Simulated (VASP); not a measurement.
# NbN with PBEsol: from relaxation to properties, part 6 of 6

What structure does NbN take at this level, and what are its properties? The start is a cell from a database of measured crystal structures.

VASP 6.6.1; PBEsol; plane waves and PAW (Nb_sv, N).

Still holding for the runs below: The k-mesh is coarse for a metal.

So far. Step 19 (Volume scan with PBEsol, volume scale 1 (run 2)): The pressure falls from 7.12 to -0.11 GPa, so it vanishes between these two volumes.

## Step 20: Volume scan with PBEsol, volume scale 1.02 (run 2)

The input, INCAR:

```
SYSTEM = NbN
PREC = Accurate
ENCUT = 520
EDIFF = 1E-06
NELM = 100
ISMEAR = 0
SIGMA = 0.05
LREAL = .FALSE.
ALGO = Normal
GGA = PS
NBANDS = 24
LASPH = .TRUE.
LORBIT = 11
LWAVE = .FALSE.
LCHARG = .FALSE.
KPAR = 4
ISIF = 2
```

The input, POSCAR:

```
NbN
1.0
    2.9761798268      0.0000000000      0.0000000000
   -1.4880899135      2.5774473362      0.0000000000
    0.0000000000      0.0000000000      5.5466973429
Nb N
2 2
Direct
    0.3333333333      0.6666666667      0.2500000000
    0.6666666667      0.3333333333      0.7500000000
    0.0000000000      0.0000000000      0.0000000000
    0.0000000000      0.0000000000      0.5000000000
```

The input, KPOINTS:

```
Automatic mesh
0
Gamma
9 9 4
0 0 0
```

PAW data sets: Nb_sv and N (PBE family, release 64).

Command:

```bash
$ mpirun -np 4 vasp_std
```

The program printed:

```text
[... set-up lines as in an earlier step ...]
 entering main loop
       N       E                     dE             d eps       ncg     rms          rms(c)
[... 13 cycles as in an earlier step ...]
   1 F= -.44403740E+02 E0= -.44403203E+02  d E =-.107510E-02
```

Run time: 7.2 s. Hardware: 4 MPI ranks of Intel Xeon Platinum 8488C (Sapphire Rapids), shared host; peak memory 0.67 GiB.

OUTCAR, selected parts (step 20):

```text
[... 6 parts as in an earlier step ...]

[... 1 further part left out ...]
[key lines of the parts left out:]
E-fermi :  13.4272
```

The pressure falls from -0.11 to -6.56 GPa.

The run ends at a pressure of -6.56 GPa.

## Step 21: Volume scan with PBEsol, volume scale 1.04 (run 2)

INCAR is that of step 20.

The input, POSCAR:

```
NbN
1.0
    2.9955062114      0.0000000000      0.0000000000
   -1.4977531057      2.5941844762      0.0000000000
    0.0000000000      0.0000000000      5.5827158673
Nb N
2 2
Direct
    0.3333333333      0.6666666667      0.2500000000
    0.6666666667      0.3333333333      0.7500000000
    0.0000000000      0.0000000000      0.0000000000
    0.0000000000      0.0000000000      0.5000000000
```

KPOINTS is that of step 20.

Command:

```bash
$ mpirun -np 4 vasp_std
```

The program printed:

```text
[... set-up lines as in an earlier step ...]
 entering main loop
       N       E                     dE             d eps       ncg     rms          rms(c)
[... 13 cycles as in an earlier step ...]
   1 F= -.44354922E+02 E0= -.44354369E+02  d E =-.110442E-02
```

It took 7 s on 4 MPI ranks; peak memory 0.67 GiB; 26 s of CPU time.

From OUTCAR (step 21):

```text
[... 6 parts as in an earlier step ...]

[... 1 further part left out ...]
[key lines of the parts left out:]
E-fermi :  13.1073
```

The pressure falls from -6.56 to -12.40 GPa.

The run ends at a pressure of -12.40 GPa.

## Step 22: Volume scan with PBEsol, volume scale 1.06 (run 2)

INCAR is that of step 21.

The input, POSCAR:

```
NbN
1.0
    3.0145863832      0.0000000000      0.0000000000
   -1.5072931917      2.6107083897      0.0000000000
    0.0000000000      0.0000000000      5.6182755259
Nb N
2 2
Direct
    0.3333333333      0.6666666667      0.2500000000
    0.6666666667      0.3333333333      0.7500000000
    0.0000000000      0.0000000000      0.0000000000
    0.0000000000      0.0000000000      0.5000000000
```

KPOINTS is that of step 21.

Command:

```bash
$ mpirun -np 4 vasp_std
```

The program printed:

```text
[... set-up lines as in an earlier step ...]
 entering main loop
       N       E                     dE             d eps       ncg     rms          rms(c)
[... 13 cycles as in an earlier step ...]
   1 F= -.44277303E+02 E0= -.44276735E+02  d E =-.113531E-02
```

It took 7 s on 4 MPI ranks; peak memory 0.68 GiB.

From OUTCAR (step 22):

```text
[... 6 parts as in an earlier step ...]

[... 1 further part left out ...]
[key lines of the parts left out:]
E-fermi :  12.7980
```

The pressure falls from -12.40 to -17.63 GPa.

The run ends at a pressure of -17.63 GPa.

## Step 23: The series together

Times are for 4 MPI ranks of Intel Xeon Platinum 8488C (Sapphire Rapids), shared host. The series side by side:

| no. | volume scale | energy above the lowest point (meV/atom) | pressure (GPa) | time | memory (GiB) |
| --- | --- | --- | --- | --- | --- |
| 1 | 0.94 | 45.12 | 24.08 | 8 s | 0.64 |
| 2 | 0.94 | 45.12 | 24.08 | 10 s | 0.65 |
| 3 | 0.96 | 19.41 | 15.06 | 9.2 s | 0.65 |
| 4 | 0.96 | 19.41 | 15.06 | 7.2 s | 0.66 |
| 5 | 0.98 | 4.74 | 7.115 | 12 s | 0.67 |
| 6 | 0.98 | 4.74 | 7.115 | 8 s | 0.68 |
| 7 | 1 | 0 | -0.1073 | 10 s | 0.67 |
| 8 | 1 | 0 | -0.1073 | 7.6 s | 0.67 |
| 9 | 1.02 | 4.19 | -6.560 | 9.8 s | 0.66 |
| 10 | 1.02 | 4.19 | -6.560 | 7.2 s | 0.67 |
| 11 | 1.04 | 16.39 | -12.40 | 9.6 s | 0.67 |
| 12 | 1.04 | 16.39 | -12.40 | 7 s | 0.67 |
| 13 | 1.06 | 35.8 | -17.63 | 8.8 s | 0.68 |
| 14 | 1.06 | 35.8 | -17.63 | 7 s | 0.68 |

## Step 24: Fit for PBEsol

This step: Birch-Murnaghan fit, PBEsol; plane waves and PAW (VASP 6.6.1).

Derived from the runs above.

The energy above the fitted minimum by volume:

| volume (Å³/atom) | energy above the fitted minimum (eV/atom) |
| --- | --- |
| 9.803 | 0.0451 |
| 10.011 | 0.0194 |
| 10.220 | 0.00474 |
| 10.428 | -3.9e-6 |
| 10.637 | 0.00418 |
| 10.846 | 0.0164 |
| 11.054 | 0.0358 |

The fitted volume lies +0.03 % from the relaxed one.

## Step 25: Summary of results

* relaxed volume: 10.43 Å³/atom
* relaxed conventional cell a, b, c: 2.957, 2.957, 5.510 Å; angles 90.0, 90.0, 120.0°
* space group after relaxing, within 0.02 Å: P6_3/mmc (No. 194)
* band gap: none, a metal
* DOS at the Fermi level: 0.766 states/eV/cell
* highest zone-centre mode: 660 cm⁻¹
* bulk modulus from the fit: 342 GPa
* volume from the fit: 10.4 Å³/atom

What this shows: With PBEsol, NbN relaxes to 10.43 Å³/atom in space group P6_3/mmc (held by the symmetry of the run), comes out as a metal and has a bulk modulus of 342 GPa at fixed shape and positions, an upper bound. Against the listed cell the volume lies -1.2 % (a -0.4 %, c -0.5 %). Band structure (PBEsol): Of the bands kept, 2 cross the Fermi level on this path. Vibrations at Γ (PBEsol): The highest mode in this list at Γ, 660.2 cm⁻¹, is mostly motion of N (100 % of the kinetic energy). The scan held shape and positions, so its modulus is an upper bound, and a miss against the measured one is not the functional's alone. Spin-orbit coupling is left out; it would split some degenerate bands. The k-sampling is coarse for a metal, so the Fermi level, pressures and the shape of the cell carry errors. Modes at Γ alone can't show that the crystal is stable at other wave vectors. No search among competing phases was made, and a listed structure need not be the one stable at ambient conditions. All values are for a static lattice at zero temperature.

[Lines on the potential files, build, host, timing and source positions are cut from VASP's logs without a mark.]

[Logs are printed without paths, hosts, clocks, repeated set-up lines and the standing remarks that a program may print on its own settings, such as how far it seeks lower states.]

[Hosts, paths, dates, database ids (printed as entryN), source tags and the programs' standing remarks are cut or masked in the printed files.]

[A measured line is paired with the nearest computed mode of its activity, which favours agreement.]

[In band tables of VASP the shares of atoms and orbitals are scaled to a sum of 1 inside the atoms' spheres.]
